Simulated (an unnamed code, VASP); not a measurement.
# Cross-check of AlAs between VASP and the unnamed code

Wanted: the spread between two codes on one cell, functional and k mesh. The cell is a member of a volume series, scaled by 1.015 from a relaxed one, so a pressure remains.

Main program and level: unnamed code; plane waves, with VASP 6.6.1 beside it; single point at PBEsol, single point at PBEsol with D3(BJ) and single point at PBE with D3(BJ).

### Step 1. Starting point

It takes space group F-43m (No. 216, cubic). The conventional cell has a = 5.710 Å, b = 5.710 Å, c = 5.710 Å, α = 90.00°, β = 90.00°, γ = 90.00°. As has 4 Al at 2.47 Å nearest. Al has 4 As at 2.47 Å nearest. Farther neighbours are not listed.

Coordinates:

```
As Al
1.0
     0.00000    2.85516    2.85516
     2.85516    0.00000    2.85516
     2.85516    2.85516    0.00000
As Al
1 1
Direct
  0.75000 0.75000 0.75000
  0.00000 0.00000 0.00000
```

### Step 2. VASP: single point, PBEsol

A single point gives forces, pressure and levels at one fixed geometry, so differences don't come from the geometry; what else differs is listed under the comparison.

Lines of VASP's logs that name or quote its potential files are left out.

The input asks for a relaxation, which ended at its first step since no free force or stress exceeded the threshold; so it serves as a single point.

Input file INCAR:

```
SYSTEM = AlAs
PREC = Accurate
ENCUT = 450
EDIFF = 1E-06
NELM = 100
ISMEAR = 0
SIGMA = 0.03
LREAL = .FALSE.
ALGO = Normal
GGA = PS
NBANDS = 10
LORBIT = 11
LWAVE = .FALSE.
LCHARG = .FALSE.
KPAR = 8
IBRION = 2
NSW = 30
ISIF = 4
EDIFFG = -0.01
```

Input file POSCAR:

```
AlAs
1.0
    0.0000000000      2.8551607035      2.8551607035
    2.8551607035      0.0000000000      2.8551607035
    2.8551607035      2.8551607035      0.0000000000
As Al
1 1
Direct
    0.7500000000      0.7500000000      0.7500000000
    0.0000000000      0.0000000000      0.0000000000
```

Input file KPOINTS:

```
Automatic mesh
0
Gamma
6 6 6
0 0 0
```

The projector-augmented-wave data sets are As and Al (PBE family, release 64).

On the command line:

```
> mpirun -np 8 vasp_std
```

Numbers of over 12 decimals in the logs are rounded to 6 here.

Output:

```text
[banner, memory and clock lines left out]
running    8 mpi-ranks, on    1 nodes
 distrk:  each k-point on    1 cores,    8 groups
 distr:  one band on    1 cores,    1 groups

 POSCAR found type information on POSCAR AsAl
 POSCAR found :  2 types and       2 ions
|                                                                             |
|           W    W    AA    RRRRR   N    N  II  N    N   GGGG   !!!           |
|           W    W   A  A   R    R  NN   N  II  NN   N  G    G  !!!           |
|           W    W  A    A  R    R  N N  N  II  N N  N  G       !!!           |
|           W WW W  AAAAAA  RRRRR   N  N N  II  N  N N  G  GGG   !            |
|           WW  WW  A    A  R   R   N   NN  II  N   NN  G    G                |
|           W    W  A    A  R    R  N    N  II  N    N   GGGG   !!!           |
|                                                                             |
|     For optimal performance we recommend to set                             |
|       NCORE = 2 up to number-of-cores-per-socket                            |
|     NCORE specifies how many cores store one orbital (NPAR=cpu/NCORE).      |
|     This setting can greatly improve the performance of VASP for DFT.       |
|     The default, NCORE=1 might be grossly inefficient on modern             |
|     multi-core architectures or massively parallel machines. Do your        |
|     Unfortunately you need to use the default for GW and RPA                |
|     calculations (for HF NCORE is supported but not extensively tested      |
|     yet).                                                                   |
|                                                                             |

|                                                                             |
|               ----> ADVICE to this user running VASP <----                  |
|                                                                             |
|     You enforced a specific xc type in the INCAR file but a different       |
|     [... a line on the potential file left out ...]
|     I HOPE YOU KNOW WHAT YOU ARE DOING!                                     |
|                                                                             |

 LDA part: xc-table for (Slater+PW92), standard interpolation
 POSCAR, INCAR and KPOINTS ok, starting setup
 FFT: planning ... GRIDC
 FFT: planning ... GRID_SOFT
 FFT: planning ... GRID
 WAVECAR not read
 entering main loop
       N       E                     dE             d eps       ncg     rms          rms(c)
DAV:   1     0.106280507199E+02    0.10628E+02   -0.26731E+03   328   0.517E+02
DAV:   2    -0.951639358147E+01   -0.20144E+02   -0.18935E+02   434   0.848E+01
DAV:   3    -0.103118263523E+02   -0.79543E+00   -0.79253E+00   416   0.170E+01
DAV:   4    -0.103161390301E+02   -0.43127E-02   -0.43123E-02   374   0.145E+00
DAV:   5    -0.103162047204E+02   -0.65690E-04   -0.65690E-04   374   0.173E-01    0.320E+00
DAV:   6    -0.100971567719E+02    0.21905E+00   -0.37363E-01   338   0.234E+00    0.182E+00
DAV:   7    -0.100520840215E+02    0.45073E-01   -0.17903E-01   364   0.173E+00    0.647E-01
DAV:   8    -0.100502982532E+02    0.17858E-02   -0.11802E-02   346   0.533E-01    0.975E-02
DAV:   9    -0.100503042104E+02   -0.59572E-05   -0.58220E-04   354   0.135E-01    0.486E-02
DAV:  10    -0.100503586245E+02   -0.54414E-04   -0.69987E-05   380   0.490E-02    0.630E-03
DAV:  11    -0.100503603477E+02   -0.17232E-05   -0.52168E-06   392   0.116E-02    0.531E-03
DAV:  12    -0.100503603432E+02    0.44792E-08   -0.16879E-06   242   0.593E-03
   1 F= -.10050360E+02 E0= -.10050360E+02  d E =-.100504E+02
 curvature:   0.00 expect dE= 0.000E+00 dE for cont linesearch  0.000E+00
 trial: gam= 0.00000 g(F)=  0.203E-47 g(S)=  0.634E-33 ort = 0.000E+00 (trialstep = 0.100E+01)
 search vector abs. value=  0.100E-09
 reached required accuracy - stopping structural energy minimisation
```

OUTCAR, selected parts (step 2):

```text
ion  position               nearest neighbor table
   1  0.750  0.750  0.750-   2 2.47   2 2.47   2 2.47   2 2.47
   2  0.000  0.000  0.000-   1 2.47   1 2.47   1 2.47   1 2.47

  LATTYP: Found a face centered cubic cell.
 ALAT       =     5.7103214070

 Subroutine GETGRP returns: Found 24 space group operations
 (whereof 24 operations were pure point group operations)

The static configuration has the point symmetry T_d .

 Found     16 irreducible k-points:

   k-points           NKPTS =     16   k-points in BZ     NKDIM =     16   number of bands    NBANDS=     10

   dimension x,y,z NGX =    28 NGY =   28 NGZ =   28
   dimension x,y,z NGXF=    56 NGYF=   56 NGZF=   56

   ENCUT  =  450.0 eV  33.07 Ry    5.75 a.u.   6.98  6.98  6.98*2*pi/ulx,y,z

   NELECT =       8.0000    total number of electrons

 k-points in reciprocal lattice and weights: Automatic mesh
   0.00000000  0.00000000  0.00000000       0.005
   0.16666667  0.00000000  0.00000000       0.037
   0.33333333  0.00000000  0.00000000       0.037
   0.50000000  0.00000000  0.00000000       0.019
   0.16666667  0.16666667  0.00000000       0.028
   0.33333333  0.16666667  0.00000000       0.111
   0.50000000  0.16666667  0.00000000       0.111
  -0.33333333  0.16666667  0.00000000       0.111
  -0.16666667  0.16666667  0.00000000       0.056
[...]
-0.33333333  0.33333333  0.16666667       0.111
  -0.33333333  0.50000000  0.16666667       0.056

 average (electrostatic) potential at core
       1 -49.6322       2 -76.2059

 E-fermi :   3.7486

 k-point     1 :       0.0000    0.0000    0.0000
  band No.  band energies     occupation
      1      -8.1540      2.00000
      2       3.5892      2.00000
      3       3.5892      2.00000
      4       3.5892      2.00000
      5       5.3641      0.00000
      6       7.8024      0.00000
      7       7.8024      0.00000
      8       7.8024      0.00000
      9      12.1539      0.00000
    ...

 k-point     2 :       0.1667    0.0000    0.0000
  band No.  band energies     occupation
      1      -7.8939      2.00000
      2       1.4859      2.00000
      3       3.3316      2.00000
      4       3.3316      2.00000
      5       6.2191      0.00000
      6       8.2293      0.00000
      7       8.2293      0.00000
      8       8.6118      0.00000
      9      11.7292      0.00000
    ...

 k-point     3 :       0.3333    0.0000    0.0000
  band No.  band energies     occupation
      1      -7.2383      2.00000
      2      -0.8554      2.00000
      3       2.9392      2.00000
      4       2.9392      2.00000
      5       5.7933      0.00000
      6       8.3709      0.00000
      7       8.3709      0.00000
      8      10.8468      0.00000
      9      12.5103      0.00000
    ...

  Total       -0.3053385     -0.3053385     -0.3053385      0.0000000      0.0000000     -0.0000000
  in kB      -10.5092200    -10.5092200    -10.5092200      0.0000000      0.0000000     -0.0000000
  external PRESSURE =     -10.5092200 kB  Pullay stress =       0.0000000 kB

  energy-cutoff  :      450.00
  volume of cell :       46.55
      direct lattice vectors                 reciprocal lattice vectors
     0.000000000  2.855160704  2.855160704    -0.175121491  0.175121491  0.175121491
     2.855160704  0.000000000  2.855160704     0.175121491 -0.175121491  0.175121491
     2.855160704  2.855160704  0.000000000     0.175121491  0.175121491 -0.175121491

 POSITION                                       TOTAL-FORCE (eV/Angst)
 -----------------------------------------------------------------------------------
      4.28274      4.28274      4.28274         0.000000      0.000000      0.000000
      0.00000      0.00000      0.00000        -0.000000     -0.000000     -0.000000
 -----------------------------------------------------------------------------------
    total drift:                               -0.000000     -0.000000     -0.000000

  FREE ENERGIE OF THE ION-ELECTRON SYSTEM (eV)
  ---------------------------------------------------
  free  energy   TOTEN  =       -10.0503603432 eV

  energy  without entropy=      -10.0503603432  energy(sigma->0) =      -10.05036034

 reached required accuracy - stopping structural energy minimisation

 total charge
# of ion       s       p       d       tot
------------------------------------------
    1        1.196   1.665   0.023   2.885
    2        0.401   0.359   0.000   0.760
--------------------------------------------------
tot          1.597   2.024   0.023   3.644

[... 3 further parts left out ...]
```

CONTCAR:

```
AlAs
   1.00000000000000
     0.0000000000000000    2.8551607035000002    2.8551607035000002
     2.8551607035000002    0.0000000000000000    2.8551607035000002
     2.8551607035000002    2.8551607035000002    0.0000000000000000
  As              Al
     1     1
Direct
     0.7500000000000000    0.7500000000000000    0.7500000000000000
     0.0000000000000000    0.0000000000000000    0.0000000000000000
```

The run keeps the 24 symmetry operations of its start, so it cannot find a distortion of lower symmetry.

### Step 3. The unnamed code: single point, PBEsol

The unnamed code runs on its default PAW (the set named soft_2) files.

The same cell, functional, mesh and smearing now go to the unnamed code, which takes its cutoff from its data sets.

Input file input.yaml:

```yaml
crystal:
  lattice:
    - [0.0, 2.8551607, 2.8551607]
    - [2.8551607, 0.0, 2.8551607]
    - [2.8551607, 2.8551607, 0.0]
  atoms:
    - { symbol: As, position: [0.75, 0.75, 0.75] }
    - { symbol: Al, position: [0.0, 0.0, 0.0] }
hamiltonian:
  xc: pbesol
  pseudopotentials: { kind: paw }
kpoints:
  mp_grid: { grid: [6, 6, 6] }
scf:
  occupations: { method: gaussian, width: 0.03 }
  n_extra_bands: 4
output:
  forces: true
  stress: true
  eigenvalues: true
```

On the command line:

```
> dft run input.yaml --threads 2 --pin off --max-ram 4608MiB --backend cpu --events-out ev --progress --plain --runs-dir out
```

Output:

```text
scf.n_extra_bands = 4 over 9 filled bands (N_el = 18.0): the run solves 13 bands
Engine: dft, aarch64-unknown-linux-gnu
Pseudopotentials: kind: paw
Pseudopotential: As, paw, valence charge 15, recommended cutoff 420 eV (normal), As.paw
Pseudopotential: Al, paw, valence charge 3, recommended cutoff 420 eV (normal), Al.paw
Functional definition: PBEsol
  exchange = pbesol_x
  correlation = pbesol_c
Crystal: 2 atoms, lattice volume = 46.550 Å³
Basis set: ecut = 420 eV, 941 PW (Γ), exchange–correlation on 54×54×54 points (8 copies of the dense FFT grid, shifted against one another)
Bands: 13, of which v1, the nominal top of the filled ones, is band 9 counted from 1 (8 counted from 0)
Symmetry: 24 space group operations
Space group: F-43m (ITA 216), of the structure as read, at distance tolerance 3.6e-5 Å
k-points: 16 of 216 (time reversal used)
Non-local potential: As, projectors of the file, l = 0: 2, l = 1: 2, l = 2: 3, l = 3: 1
Non-local potential: Al, projectors of the file, l = 0: 2, l = 1: 2, l = 2: 1
PAW form: soft (Blöchl's): semilocal exchange-correlation on the pseudo side does not see the compensation charge
PAW frozen core: As, regenerated for the run's functional, and the local potential with it (the file was generated under x = pbe(κ = 0.804, μ = 0.219515), c = pbe(β = 0.066725))
PAW frozen core: Al, regenerated for the run's functional, and the local potential with it (the file was generated under x = pbe(κ = 0.804, μ = 0.219515), c = pbe(β = 0.066725))
PAW one-centre angular grid: As, 590 points (default); XC on 64 Gauss nodes
PAW one-centre angular grid: Al, 110 points (default); XC on 64 Gauss nodes
Initial density: superposition of atomic densities (neutral atoms: chi_scale 0, normalization atom), corrected by the library's trained network
Initial wavefunctions: pseudopotential atomic-orbital guess
Functional: x = pbesol(κ = 0.804, μ = 0.123457), c = pbesol(β = 0.046)
SCF iter   1: F=—  HF=-5338.429124 eV  |F-HF|=—  |Δ(HF+E_count)|=         —  Δρ=2.56e-3  dr2=5.42e-3  ethr=1.77e-3  ⟨swp⟩=5.9  Hψ=1274  notcnv=0
preconditioner: auto → none  [insulator: Δε(μ)=1.334 eV  Ē_g=9.717 eV  σ=0.030 eV  W_gap=1.00  n_scr=14 (ndim 8)  ℏωp=15.4 eV  f_vac=0.007  D(μ)=0.00/eV (n_scr^D=0)  ε∞_Penn≈3.5]
SCF iter   2: F=—  HF=-5338.427531 eV  |F-HF|=—  |Δ(HF+E_count)|=   1.59e-3  Δρ=1.04e-3  dr2=5.39e-4  ethr=3.01e-5  ⟨swp⟩=2.5  Hψ=456  notcnv=0
SCF iter   3: F=—  HF=-5338.427530 eV  |F-HF|=—  |Δ(HF+E_count)|=   1.25e-6  Δρ=3.14e-4  dr2=4.62e-5  ethr=2.99e-6  ⟨swp⟩=1.9  Hψ=268  notcnv=0
SCF iter   4: F=—  HF=-5338.427509 eV  |F-HF|=—  |Δ(HF+E_count)|=   2.11e-5  Δρ=7.84e-5  dr2=1.61e-6  ethr=2.57e-7  ⟨swp⟩=2.4  Hψ=303  notcnv=0
SCF iter   5: F=—  HF=-5338.427510 eV  |F-HF|=—  |Δ(HF+E_count)|=   8.16e-7  Δρ=1.05e-5  dr2=3.36e-8  ethr=8.92e-9  ⟨swp⟩=2.1  Hψ=344  notcnv=0
SCF iter   6: F=-5338.427510 eV  HF=-5338.427510 eV  |F-HF|=1.34e-8  |Δ(HF+E_count)|=   1.05e-7  Δρ=3.73e-6  dr2=4.60e-9  ethr=1.87e-10  ⟨swp⟩=4.1  Hψ=622  notcnv=0
SCF 1 converged in 6 iterations: F = -5338.427510 eV  dr2 = 4.60e-9
  greatest PAW one-centre occupation: 0.999 electrons in one spin orbital (limit 2), on the As atom at site 0 (counted from 0), in its partial waves of l = 2
SCF converged after 6 iterations
Free energy (F): -5338.427510 eV
Harris-Foulkes:  -5338.427510 eV  (|F-HF|=1.34e-8)
Internal energy: -5338.427510 eV  (E = F + TS)
E sigma→0 (E₀):  -5338.427510 eV
Fermi energy:    6.681351 eV
--- Per-component energies (eV) ---
  E_band       = -272.930743
  E_kinetic    = 126.038728
  E_local      = -2136.317098  (includes V_loc(G=0)·N_el)
  E_nonlocal   = -657.715523
  E_hartree    = 1138.211272
  E_xc         = -117.674475
  E_vxc        = -107.942932  (∫ρ·V_xc dr)
  E_paw        = -2248.249657  (= ΣΔE_a)
  E_vpaw       = 226.580180  (= ΣTr[D̂ρ^β])
  E_aug_tail   = 0.000007  (compensation charges beyond the density's cutoff)
  E_ewald      = -1443.706332
  E_core_change = 0.985568  (= ΣΔE_core)
  E_smearing   = -0.000000  (= −TS)
  E_closure    = -0.000000  (closes the sum)
  Σ components = -5338.427510   (vs F -5338.427510, Δ=0.00e0)
--- Forces (eV/Å), atoms counted from 1 ---
  atom   1  As     0.00000000    -0.00000000    -0.00000000
  atom   2  Al    -0.00000000     0.00000000     0.00000000
  max |Σ_I F_I| component: 1.56e-16 eV/Å
--- Stress (GPa, compression-positive) ---
       -1.292180      -0.000000      -0.000000
       -0.000000      -1.292180       0.000000
       -0.000000       0.000000      -1.292180
  P = ⅓ Tr σ = -1.2922 GPa (-12.922 kbar)
--- Band table (eV; the first three rows and the last of 16) ---
  k-point 0: bands = [... 5 lower, -5.7470, 5.9965, 5.9965, 5.9965, 7.7555, 10.2212, 10.2212, 10.2212]
  k-point 1: bands = [... 5 lower, -5.4876, 3.8952, 5.7402, 5.7402, 8.6217, 10.6471, 10.6471, 11.0199]
  k-point 2: bands = [... 5 lower, -4.8346, 1.5603, 5.3493, 5.3493, 8.2010, 10.7891, 10.7891, 13.2533]
  k-point 15: bands = [... 5 lower, -3.8392, 0.8830, 3.1239, 3.3648, 9.0770, 10.0080, 12.9465, 13.6557]
```

Elapsed: 1.2 s, on 2 threads of Arm Neoverse N1, shared host; peak memory 0.26 GiB.

Reading the cycles: dr2 is the Hartree energy of the density residual (eV), the measure of convergence; HF is the Harris–Foulkes estimate of the energy, which meets the free energy F at convergence.

The run ends at a pressure of -1.29 GPa.

### Step 4. Differences

Known differences besides the PAW data sets themselves: the data sets hold 18 valence electrons in the unnamed code (default PAW (the set named soft_2) files) and 8 in VASP; the cutoff is 420 eV in the unnamed code and 450 eV in VASP; the unnamed code makes its cores anew for this functional, VASP keeps those of its PBE data sets; VASP leaves aspherical gradient terms in its spheres out (LASPH is not set), the unnamed code keeps them. Total energies have different zeros and are not compared.

Compared:

```
              quantity  unnamed  VASP  difference
        pressure (GPa)   -1.29  -1.05       -0.24
gap on the k mesh (eV)   1.370  1.358      +0.011
```

### Step 5. What moves the difference

An all-electron run, which needs no data sets, serves as referee.

```
                              run  difference in gap on the k mesh (eV)
                         as above                                 0.011
The unnamed code's all-electron LAPW method                                 0.011
```

The further unnamed-code run took 7.5 s on 2 threads of Arm Neoverse N1, shared host.

### Step 6. The unnamed code: single point, PBEsol with D3(BJ)

With cell and atoms fixed, the geometry can't cause a difference; cores, projectors, grids and the points listed under the comparison can. The cell compared in this pair holds 45.32 Å³, against 46.55 Å³ for the pair before.

The cell is a member of a volume series, scaled by 1.015 from a relaxed one, so a pressure remains.

input.yaml, the sections that differ from step 3:

```yaml
crystal:
  lattice:
    - [0.0, 2.82975696, 2.82975696]
    - [2.82975696, 0.0, 2.82975696]
    - [2.82975696, 2.82975696, 0.0]
  atoms:
    - { symbol: As, position: [0.75, 0.75, 0.75] }
    - { symbol: Al, position: [0.0, 0.0, 0.0] }
hamiltonian:
  xc: pbesol
  pseudopotentials: { kind: paw }
  dispersion: d3bj
# kpoints, scf, output: as in step 3
```

Output:

```text
[...]
Crystal: 2 atoms, lattice volume = 45.319 Å³
Basis set: ecut = 420 eV, 893 PW (Γ), exchange–correlation on 54×54×54 points (8 copies of the dense FFT grid, shifted against one another)
Bands: 13, of which v1, the nominal top of the filled ones, is band 9 counted from 1 (8 counted from 0)
Symmetry: 24 space group operations
[...]
k-points: 16 of 216 (time reversal used)
[...]
--- Band table (eV; the first three rows and the last of 16) ---
  k-point 0: bands = [... 5 lower, -5.6057, 6.2860, 6.2860, 6.2860, 8.2518, 10.5571, 10.5571, 10.5571]
  k-point 1: bands = [... 5 lower, -5.3369, 4.1701, 6.0229, 6.0229, 9.0506, 10.9922, 10.9922, 11.4279]
  k-point 2: bands = [... 5 lower, -4.6564, 1.7708, 5.6233, 5.6233, 8.5941, 11.1144, 11.1144, 13.6702]
  k-point 15: bands = [... 5 lower, -3.6092, 1.0939, 3.3238, 3.5713, 9.3668, 10.3493, 13.3505, 14.0736]
[key lines of the parts left out:]
SCF converged after 6 iterations
Free energy (F): -5339.005698 eV
Fermi energy:    6.948551 eV
P = ⅓ Tr σ = -1.3924 GPa (-13.924 kbar)
```

It took 1.2 s on 2 threads; peak memory 0.26 GiB.

The run ends at a pressure of -1.39 GPa.

(Continued in part 2 of 2.)

[Lines on the potential files, build, host, timing and source positions are cut from VASP's logs without a mark.]

[Logs are printed without paths, hosts, clocks, repeated set-up lines and the standing remarks that a program may print on its own settings, such as how far it seeks lower states.]

[Hosts, paths, dates, database ids (printed as entryN), source tags and the programs' standing remarks are cut or masked in the printed files.]
